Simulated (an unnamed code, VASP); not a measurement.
# Cross-check of AlRu between VASP and the unnamed code

Wanted: the spread between two codes on one cell, functional and k mesh. The cell is taken from a series of runs on this material, whose earlier steps may have relaxed, scaled, displaced or heated it; both programs get it as it stands.

Calculated with the unnamed code; plane waves, with VASP 6.6.1 beside it; PBEsol.

## 1. The starting structure

The structure is trigonal, space group R-3m (No. 166). Conventional cell: a = 4.040 Å, b = 4.040 Å, c = 5.322 Å, α = 90.00°, β = 90.00°, γ = 120.00°. Al has 8 Ru at 2.50 to 2.66 Å nearest. Ru has 8 Al at 2.50 to 2.66 Å nearest. Farther neighbours are not listed.

As a file:

```xyz
2
Lattice="2.9289 0.0720 0.0720 0.0720 2.9289 0.0720 0.0720 0.0720 2.9289" Properties=species:S:1:pos:R:3 pbc="T T T"
Al    0.0000    0.0000    0.0000
Ru    1.5364    1.5364    1.5364
```

## 2. VASP: zone-centre phonons, PBEsol

Second derivatives magnify differences that forces hide, and they need a tight electronic threshold.

Lines of VASP's logs that name or quote its potential files are left out.

INCAR

```
SYSTEM = AlRu
PREC = Accurate
ENCUT = 500
EDIFF = 1E-08
NELM = 120
ISMEAR = 1
SIGMA = 0.2
LREAL = .FALSE.
ALGO = Normal
GGA = PS
NBANDS = 14
LASPH = .TRUE.
LORBIT = 11
LWAVE = .FALSE.
LCHARG = .FALSE.
ISIF = 2
IBRION = 8
GGA_COMPAT = .FALSE.
KPAR = 2
```

POSCAR

```
AlRu
1.0
    2.9289426627      0.0719764728      0.0719764728
    0.0719764728      2.9289426627      0.0719764728
    0.0719764728      0.0719764728      2.9289426627
Al Ru
1 1
Direct
    0.0000000000      0.0000000000      0.0000000000
    0.5000000000      0.5000000000      0.5000000000
```

KPOINTS

```
Automatic mesh
0
Gamma
16 16 16
0 0 0
```

The projector-augmented-wave data sets are Al and Ru_pv (PBE family, release 64).

Run with:

```console
$ mpirun -np 2 vasp_std
```

Numbers of over 12 decimals in the logs are rounded to 6 here.

Output:

```text
[banner, memory and clock lines left out]
running    2 mpi-ranks, on    1 nodes
 distrk:  each k-point on    1 cores,    2 groups
 distr:  one band on    1 cores,    1 groups

 POSCAR found type information on POSCAR AlRu
 POSCAR found :  2 types and       2 ions
|                                                                             |
|               ----> ADVICE to this user running VASP <----                  |
|                                                                             |
|     You enforced a specific xc type in the INCAR file but a different       |
|     [... a line on the potential file left out ...]
|     I HOPE YOU KNOW WHAT YOU ARE DOING!                                     |
|                                                                             |

 LDA part: xc-table for (Slater+PW92), standard interpolation
 POSCAR, INCAR and KPOINTS ok, starting setup
 FFT: planning ... GRIDC
 FFT: planning ... GRID_SOFT
 FFT: planning ... GRID
 WAVECAR not read
 entering main loop
       N       E                     dE             d eps       ncg     rms          rms(c)
DAV:   1     0.112658891253E+03    0.11266E+03   -0.92568E+03 11996   0.111E+03
DAV:   2    -0.143216224993E+02   -0.12698E+03   -0.12144E+03 12948   0.318E+02
DAV:   3    -0.161675106680E+02   -0.18459E+01   -0.18360E+01 14382   0.407E+01
DAV:   4    -0.161827568920E+02   -0.15246E-01   -0.15243E-01 14562   0.371E+00
DAV:   5    -0.161830405038E+02   -0.28361E-03   -0.28360E-03 14952   0.443E-01    0.152E+01
DAV:   6    -0.154730363984E+02    0.71000E+00   -0.29027E+00 12234   0.198E+01    0.262E+00
DAV:   7    -0.154082508251E+02    0.64786E-01   -0.20281E-01 12714   0.531E+00    0.246E+00
DAV:   8    -0.153902696952E+02    0.17981E-01   -0.18515E-02 15282   0.106E+00    0.234E-01
DAV:   9    -0.153901244977E+02    0.14520E-03   -0.60604E-04 13978   0.160E-01    0.150E-01
DAV:  10    -0.153901167610E+02    0.77366E-05   -0.32736E-05 15110   0.689E-02    0.157E-02
DAV:  11    -0.153901146124E+02    0.21486E-05   -0.54674E-06 14838   0.300E-02    0.111E-02
DAV:  12    -0.153901144725E+02    0.13992E-06   -0.29429E-07 14644   0.610E-03    0.199E-03
DAV:  13    -0.153901143696E+02    0.10288E-06   -0.94829E-09 11516   0.953E-04    0.508E-04
DAV:  14    -0.153901143436E+02    0.26095E-07   -0.81034E-10 10572   0.308E-04    0.387E-05
DAV:  15    -0.153901143478E+02   -0.42737E-08   -0.17718E-10  9978   0.131E-04
   1 F= -.15390114E+02 E0= -.15389837E+02  d E =-.830928E-03
 Linear response reoptimize wavefunctions to high precision
DAV:   1    -0.153901143472E+02    0.65893E-09   -0.50046E-11 10302   0.749E-05
DAV:   2    -0.153901143472E+02    0.31832E-11   -0.11222E-11  8484   0.260E-05
 Linear response DOF=           2
 Linear response progress:
  Degree of freedom:   1/  2
       N       E                     dE             d eps       ncg     rms          rms(c)
RMM:   1    -0.670487789591E-02   -0.67049E-02    0.57880E-03 56803   0.122E+00
RMM:   2    -0.632691688186E-02    0.37796E-03   -0.46660E-04 46447   0.161E-01    0.644E-02
RMM:   3    -0.627086542162E-02    0.56051E-04   -0.18248E-04 45791   0.849E-02    0.306E-02
RMM:   4    -0.634661430735E-02   -0.75749E-04   -0.92709E-05 49390   0.565E-02    0.743E-03
RMM:   5    -0.635418097930E-02   -0.75667E-05   -0.29223E-06 47571   0.161E-02    0.198E-03
RMM:   6    -0.635835598641E-02   -0.41750E-05   -0.25965E-07 53570   0.434E-03    0.857E-04
RMM:   7    -0.635710684626E-02    0.12491E-05   -0.26993E-08 50229   0.123E-03    0.133E-04
RMM:   8    -0.635741940771E-02   -0.31256E-06   -0.52078E-09 52730   0.344E-04    0.877E-05
RMM:   9    -0.635748159746E-02   -0.62190E-07   -0.45618E-10 55478   0.103E-04    0.371E-05
RMM:  10    -0.635748955034E-02   -0.79529E-08   -0.71843E-10 56392   0.269E-05    0.479E-06
 first order change of Fermi-energy  -0.17887E-03
 force on displaced ion       1 direction 1 : -10.044   1.670   1.670
 Linear response progress:
  Degree of freedom:   2/  2
       N       E                     dE             d eps       ncg     rms          rms(c)
RMM:   1    -0.537992813053E+00   -0.53799E+00    0.37365E+00 31531   0.645E+01
RMM:   2    -0.648595873557E+00   -0.11060E+00   -0.11690E-01 45349   0.308E+00    0.165E-01
RMM:   3    -0.648575169633E+00    0.20704E-04   -0.20884E-03 54395   0.371E-01    0.934E-02
RMM:   4    -0.647956269134E+00    0.61890E-03   -0.23332E-04 55047   0.147E-01    0.227E-02
RMM:   5    -0.647871132575E+00    0.85137E-04   -0.18791E-05 58949   0.377E-02    0.100E-02
RMM:   6    -0.647811401628E+00    0.59731E-04   -0.21255E-06 60367   0.120E-02    0.121E-03
RMM:   7    -0.647809539788E+00    0.18618E-05   -0.42564E-07 59877   0.294E-03    0.418E-04
RMM:   8    -0.647810667757E+00   -0.11280E-05   -0.19094E-07 60876   0.127E-03    0.107E-04
RMM:   9    -0.647811774416E+00   -0.11067E-05   -0.16785E-07 65430   0.473E-04    0.566E-05
RMM:  10    -0.647812639264E+00   -0.86485E-06   -0.68299E-08 64299   0.239E-04    0.105E-05
RMM:  11    -0.647812547946E+00    0.91317E-07   -0.46992E-08 65071   0.134E-04    0.451E-06
RMM:  12    -0.647812512366E+00    0.35581E-07   -0.26911E-08 62649   0.885E-05    0.142E-06
RMM:  13    -0.647812508482E+00    0.38836E-08   -0.21125E-08 63283   0.603E-05    0.812E-07
 first order change of Fermi-energy  -0.37886E-03
 force on displaced ion       2 direction 1 : -10.047   1.673   1.673
 Linear response finished
```

OUTCAR, selected parts (step 2):

```text
ion  position               nearest neighbor table
   1  0.000  0.000  0.000-   2 2.50   2 2.50   2 2.50   2 2.50   2 2.50   2 2.50   2 2.66   2 2.66

  LATTYP: Found a trigonal (rhomboedric) cell.
 ALAT       =     2.9307108944
 COS(alpha) =     0.0496923087

 Subroutine GETGRP returns: Found 12 space group operations
 (whereof 12 operations were pure point group operations)

The static configuration has the point symmetry D_3d.

 Found    417 irreducible k-points:

   k-points           NKPTS =    417   k-points in BZ     NKDIM =    417   number of bands    NBANDS=     14

   dimension x,y,z NGX =    24 NGY =   24 NGZ =   24
   dimension x,y,z NGXF=    48 NGYF=   48 NGZF=   48

   ENCUT  =  500.0 eV  36.75 Ry    6.06 a.u.   5.34  5.34  5.34*2*pi/ulx,y,z

   NELECT =      17.0000    total number of electrons

 k-points in reciprocal lattice and weights: Automatic mesh
   0.00000000  0.00000000  0.00000000       0.000
   0.06250000  0.00000000  0.00000000       0.001
   0.12500000  0.00000000  0.00000000       0.001
   0.18750000 -0.00000000  0.00000000       0.001
   0.25000000  0.00000000  0.00000000       0.001
   0.31250000 -0.00000000 -0.00000000       0.001
   0.37500000 -0.00000000  0.00000000       0.001
   0.43750000  0.00000000  0.00000000       0.001
   0.50000000  0.00000000  0.00000000       0.001
[...]
-0.43750000  0.50000000  0.43750000       0.001
   0.50000000  0.50000000  0.50000000       0.000

 average (electrostatic) potential at core
       1 -67.2099       2 -67.0760

  Total        2.0995378      2.0995378      2.0995378     -1.0394264     -1.0394264     -1.0394264
  in kB      134.1146673    134.1146673    134.1146673    -66.3966740    -66.3966740    -66.3966740
  external PRESSURE =     134.1146673 kB  Pullay stress =       0.0000000 kB

  energy-cutoff  :      500.00
  volume of cell :       25.08
      direct lattice vectors                 reciprocal lattice vectors
     2.928942663  0.071976473  0.071976473     0.341823082 -0.008198561 -0.008198561
     0.071976473  2.928942663  0.071976473    -0.008198561  0.341823082 -0.008198561
     0.071976473  0.071976473  2.928942663    -0.008198561 -0.008198561  0.341823082

 POSITION                                       TOTAL-FORCE (eV/Angst)
 -----------------------------------------------------------------------------------
      0.00000      0.00000      0.00000        -0.000000      0.000000      0.000000
      1.53645      1.53645      1.53645         0.000000     -0.000000      0.000000
 -----------------------------------------------------------------------------------
    total drift:                                0.000000     -0.000000     -0.000000

 Eigenvectors and eigenvalues of the dynamical matrix
 ----------------------------------------------------

   1 f  =   11.595485 THz    72.856582 2PiTHz  386.783754 cm-1    47.955052 meV
             X         Y         Z           dx          dy          dz
      0.000000  0.000000  0.000000     0.710681   -0.229588   -0.481093
      1.536448  1.536448  1.536448    -0.367264    0.118646    0.248618

   2 f  =   11.595485 THz    72.856582 2PiTHz  386.783754 cm-1    47.955052 meV
             X         Y         Z           dx          dy          dz
      0.000000  0.000000  0.000000     0.145207   -0.688071    0.542865
      1.536448  1.536448  1.536448    -0.075040    0.355580   -0.280540

   3 f  =    8.770723 THz    55.108077 2PiTHz  292.559825 cm-1    36.272779 meV
             X         Y         Z           dx          dy          dz
      0.000000  0.000000  0.000000    -0.512947   -0.512947   -0.512947
      1.536448  1.536448  1.536448     0.264988    0.264988    0.264988

   4 f/i=    0.000529 THz     0.003322 2PiTHz    0.017638 cm-1     0.002187 meV
             X         Y         Z           dx          dy          dz
      0.000000  0.000000  0.000000    -0.264988   -0.264988   -0.264988
      1.536448  1.536448  1.536448    -0.512947   -0.512947   -0.512947

   5 f/i=    0.000936 THz     0.005881 2PiTHz    0.031221 cm-1     0.003871 meV
             X         Y         Z           dx          dy          dz
      0.000000  0.000000  0.000000    -0.223258    0.372402   -0.149143
      1.536448  1.536448  1.536448    -0.432020    0.720622   -0.288603

   6 f/i=    0.000936 THz     0.005881 2PiTHz    0.031221 cm-1     0.003871 meV
             X         Y         Z           dx          dy          dz
      0.000000  0.000000  0.000000     0.301114    0.042790   -0.343904
      1.536448  1.536448  1.536448     0.582676    0.082802   -0.665478

 ELASTIC MODULI CONTR FROM IONIC RELAXATION (kBar)
 Direction    XX          YY          ZZ          XY          YZ          ZX
 --------------------------------------------------------------------------------
 XX           0.0000      0.0000      0.0000      0.0000      0.0000      0.0000
 YY           0.0000      0.0000      0.0000      0.0000      0.0000      0.0000
 ZZ           0.0000      0.0000      0.0000      0.0000      0.0000      0.0000
 XY           0.0000      0.0000      0.0000      0.0000      0.0000      0.0000
 YZ           0.0000      0.0000      0.0000      0.0000      0.0000      0.0000
 ZX           0.0000      0.0000      0.0000      0.0000      0.0000      0.0000
 --------------------------------------------------------------------------------
```

This run has no spin polarisation. Its electron count is odd, so without a moment it is a metal by construction. Energies printed during the response cycles are not total energies of the cell. The PAW data sets were made with PBE, which is usual practice but a small mismatch for other functionals.

## 3. The unnamed code: zone-centre phonons, PBEsol

The unnamed code runs on its PAW soft_1 files.

The same cell, functional, mesh and smearing now go to the unnamed code, which takes its cutoff from its data sets.

input.yaml

```yaml
crystal:
  lattice:
    - [2.9289426627, 0.0719764728, 0.0719764728]
    - [0.0719764728, 2.9289426627, 0.0719764728]
    - [0.0719764728, 0.0719764728, 2.9289426627]
  atoms:
    - { symbol: Al, position: [0.0, 0.0, 0.0] }
    - { symbol: Ru, position: [0.5, 0.5, 0.5] }
kpoints:
  mp_grid: { grid: [16, 16, 16] }
hamiltonian:
  xc: pbesol
  pseudopotentials: { kind: paw, paw: { folder: soft_1 }, xc_functional: pbe }
scf:
  occupations: { method: methfessel_paxton, width: 0.2 }
output:
  eigenvalues: true
phonons:
  method: dfpt
```

Run with:

```console
$ dft run input.yaml --threads 4 --pin off --max-ram 10240MiB --backend cpu --events-out ev --progress --plain --runs-dir out
```

Output:

```text
Engine: dft, aarch64-unknown-linux-gnu
Pseudopotentials: kind: paw
Pseudopotential: Al, paw, valence charge 3, recommended cutoff 420 eV (normal), soft_1/Al.paw
Pseudopotential: Ru, paw, valence charge 16, recommended cutoff 420 eV (normal), soft_1/Ru.paw
Functional definition: PBEsol
  exchange = pbesol_x
  correlation = pbesol_c
Crystal: 2 atoms, lattice volume = 25.082 Å³
Basis set: ecut = 420 eV, 479 PW (Γ), exchange–correlation on 40×40×40 points (8 copies of the dense FFT grid, shifted against one another)
Bands: 14, of which v1, the nominal top of the filled ones, is band 10 counted from 1 (9 counted from 0)
Symmetry: 12 space group operations
k-points: 1098 of 4096 (irreducible under 2 space group operations, time reversal used)
Non-local potential: Al, projectors of the file, l = 0: 2, l = 1: 2, l = 2: 1
Non-local potential: Ru, projectors of the file, l = 0: 3, l = 1: 2, l = 2: 2, l = 3: 1
PAW form: soft (Blöchl's): semilocal exchange-correlation on the pseudo side does not see the compensation charge
PAW frozen core: Al, regenerated for the run's functional, and the local potential with it (the file was generated under x = pbe(κ = 0.804, μ = 0.219515), c = pbe(β = 0.066725))
PAW frozen core: Ru, regenerated for the run's functional, and the local potential with it (the file was generated under x = pbe(κ = 0.804, μ = 0.219515), c = pbe(β = 0.066725))
PAW one-centre angular grid: Al, 110 points (default); XC on 64 Gauss nodes
PAW one-centre angular grid: Ru, 590 points (default); XC on 64 Gauss nodes
Initial density: superposition of atomic densities (chi_scale 0.1, normalization cell, long waves kept (reshape's long-wave potential 0.00 eV rms))
Initial wavefunctions: pseudopotential atomic-orbital guess
Functional: x = pbesol(κ = 0.804, μ = 0.123457), c = pbesol(β = 0.046)
SCF iter   1: F=—  HF=-6343.237431 eV  |F-HF|=—  |Δ(HF+E_count)|=         —  Δρ=1.18e-1  dr2=4.03e0  ethr=3.10e-3  ⟨swp⟩=4.9  Hψ=75374  notcnv=0
preconditioner: auto → none  [metal: Δε(μ)=0.004 eV  Ē_g=9.313 eV  σ=0.200 eV  W_gap=0.02  n_scr=6 (ndim 8)  ℏωp=24.6 eV  f_vac=0.000  D(μ)=1.40/eV (n_scr^D=18)  sad-step TF]
SCF iter   2: F=—  HF=-6342.583792 eV  |F-HF|=—  |Δ(HF+E_count)|=   6.54e-1  S|Δr|=    0.00e0  Δρ=7.02e-2  dr2=1.48e0  ethr=3.10e-3  ⟨swp⟩=2.9  Hψ=35086  notcnv=0  defer=81
SCF iter   3: F=—  HF=-6342.224317 eV  |F-HF|=—  |Δ(HF+E_count)|=   3.59e-1  S|Δr|=    0.00e0  Δρ=4.19e-3  dr2=4.70e-3  ethr=3.10e-3  ⟨swp⟩=2.1  Hψ=25636  notcnv=0  defer=81
SCF iter   4: F=—  HF=-6342.223876 eV  |F-HF|=—  |Δ(HF+E_count)|=   4.41e-4  S|Δr|=    0.00e0  Δρ=4.97e-4  dr2=2.32e-5  ethr=2.47e-5  ⟨swp⟩=1.1  Hψ=24055  notcnv=0  defer=81
SCF iter   5: F=—  HF=-6342.223883 eV  |F-HF|=—  |Δ(HF+E_count)|=   7.23e-6  S|Δr|=    0.00e0  Δρ=1.23e-4  dr2=1.90e-6  ethr=1.22e-7  ⟨swp⟩=2.2  Hψ=25318  notcnv=0  defer=81
SCF iter   6: F=—  HF=-6342.223880 eV  |F-HF|=—  |Δ(HF+E_count)|=   3.27e-6  S|Δr|=    0.00e0  Δρ=1.90e-5  dr2=2.54e-8  ethr=1.00e-8  ⟨swp⟩=2.5  Hψ=25970  notcnv=0  defer=81
SCF iter   7: F=—  HF=-6342.223880 eV  |F-HF|=—  |Δ(HF+E_count)|=  7.91e-10  S|Δr|=    0.00e0  Δρ=2.02e-6  dr2=6.05e-10  ethr=1.34e-10  ⟨swp⟩=2.2  Hψ=25896  notcnv=0  defer=81
SCF iter   8: F=-6342.223880 eV  HF=-6342.223880 eV  |F-HF|=1.82e-12  |Δ(HF+E_count)|=  2.02e-10  S|Δr|=    0.00e0  Δρ=1.09e-7  dr2=2.23e-12  ethr=1.00e-12  ⟨swp⟩=4.4  Hψ=75777  notcnv=0
SCF 1 converged in 8 iterations: F = -6342.223880 eV  dr2 = 2.23e-12
  greatest PAW one-centre occupation: 1.000 electrons in one spin orbital (limit 2), on the Ru atom at site 1 (counted from 0), in its partial waves of l = 0
DFPT response loops at Γ: preconditioner auto → Kerker (q_TF=auto, 2.605 Å⁻¹) (partly filled bands, converged f_vac=0.000); β = 1.00, the filter's whole step (`scf.mixing.beta` (0.50) is not read by the response loops under this deck's `scf.mixing.preconditioner`; to damp them name `kerker` or `kerker_dos`, under which they read `scf.mixing.beta`, and type it under 1.00, their step now; both keys bind the ground state too); Broyden in place of MSR1
SCF converged after 8 iterations
Stability not checked: this state was not tested for a lower state beside it, because cold or Methfessel-Paxton smearing, or corrected tetrahedra, fill the levels in a way that the test cannot read (fill_not_monotonic; see scf.lower_state_search)
Free energy (F): -6342.223880 eV
Harris-Foulkes:  -6342.223880 eV  (|F-HF|=1.82e-12)
Internal energy: -6342.223052 eV  (E = F + TS)
E sigma→0 (E₀):  -6342.223673 eV
Entropy (-TS):   -0.000828 eV (-0.414 meV/atom)
Fermi energy:    17.186183 eV
--- Per-component energies (eV) ---
  E_band       = -101.576615
  E_kinetic    = 491.888446
  E_local      = -1750.242779  (includes V_loc(G=0)·N_el)
  E_nonlocal   = 428.170756
  E_hartree    = 635.053221
  E_xc         = -209.688764
  E_vxc        = -247.993858  (∫ρ·V_xc dr)
  E_paw        = -3899.052039  (= ΣΔE_a)
  E_vpaw       = -293.506196  (= ΣTr[D̂ρ^β])
  E_aug_tail   = 0.000632  (compensation charges beyond the density's cutoff)
  E_ewald      = -2038.624962
  E_core_change = 0.272436  (= ΣΔE_core)
  E_smearing   = -0.000828  (= −TS)
  E_closure    = 0.000000  (closes the sum)
  Σ components = -6342.223880   (vs F -6342.223880, Δ=0.00e0)
--- Band table (eV; the first three rows and the last of 1098) ---
  k-point 0: bands = [... 6 lower, 13.2350, 17.2257, 17.2257, 17.5803, 23.5755, 23.5755, 23.6605, 28.6086]
  k-point 1: bands = [... 6 lower, 13.2667, 17.1195, 17.1928, 17.5251, 23.2192, 23.7451, 23.7902, 28.4035]
  k-point 2: bands = [... 6 lower, 13.3461, 16.8408, 17.0302, 17.4578, 22.3597, 24.2047, 24.2124, 27.8622]
  k-point 1097: bands = [... 6 lower, 12.2669, 18.9485, 18.9485, 19.6973, 21.1758, 21.8854, 21.8854, 25.5825]
--- Phonons (Γ-DFPT): 2 representative perturbations + reference, on 1098 of 4096 k-points (Σ response iterations 6) ---
  k mesh reduced under 2 symmetry operations, with k and −k counted as one. Each operation leaves every solved perturbation unchanged. A smaller set is not used because it would not reduce the number of displacements times k-points to solve
  ASR residual: 1.148e-4 → 0.000e0 eV/Å²; symmetrization residual: 3.234e-6 eV/Å²
  ASR residual per site (eV/Å²): 1.05e-5 1.15e-4
  Γ frequencies (cm⁻¹): 0.00 0.00 0.00 291.20 384.71 384.71
  non-analytic LO–TO correction: not included (Born effective charges unavailable; polar crystals: no LO–TO splitting at Γ)
```

It took 23 s on 4 threads of Arm Neoverse V1, shared host; peak memory 1.2 GiB.

## 4. Comparison

Known differences besides the potentials themselves: the data sets hold 19 valence electrons in the unnamed code (on its PAW soft_1 files) and 17 in VASP; the cutoff is 420 eV in the unnamed code and 500 eV in VASP; the unnamed code makes its cores anew for this functional, VASP keeps those of its PBE data sets. Total energies have different zeros and are not compared.

The two programs side by side:

| quantity | unnamed code | VASP | difference |
| --- | --- | --- | --- |
| optical mode 1 (cm⁻¹) | 291.2 | 292.6 | -0.46 % |
| optical mode 2 to 3 (cm⁻¹) | 384.7 | 386.8 | -0.54 % |

Modes are paired by rising frequency, not by their patterns, so a pair may set unlike modes beside each other; they are those without the splitting of longitudinal modes.

## 5. Outcome

| Property | Result |
| --- | --- |
| r.m.s. difference of the optical zone-centre modes, each program's sorted by frequency (zone-centre phonons, PBEsol) | 1.9 cm⁻¹ |
| difference in optical mode 2 to 3 (zone-centre phonons, PBEsol) | -0.5 % |

In words: The r.m.s. difference of the optical zone-centre modes, each program's sorted by frequency is 1.9 cm⁻¹ (zone-centre phonons, PBEsol). The data sets hold unlike numbers of valence electrons (19 in the unnamed code and 17 in VASP), so part of the differences may come from the potentials. Among the rows given in per cent, the largest difference of the zone-centre phonons, PBEsol pair is in optical mode 2 to 3, -0.5 %. How closely two codes agree says nothing of how well the functional describes the real material.

[Lines on the potential files, build, host, timing and source positions are cut from VASP's logs without a mark.]

[Logs are printed without paths, hosts, clocks, repeated set-up lines and the standing remarks that a program may print on its own settings, such as how far it seeks lower states.]

[Hosts, paths, dates, database ids (printed as entryN), source tags and the programs' standing remarks are cut or masked in the printed files.]

[VASP runs that did not converge can be left out without a line of their own.]
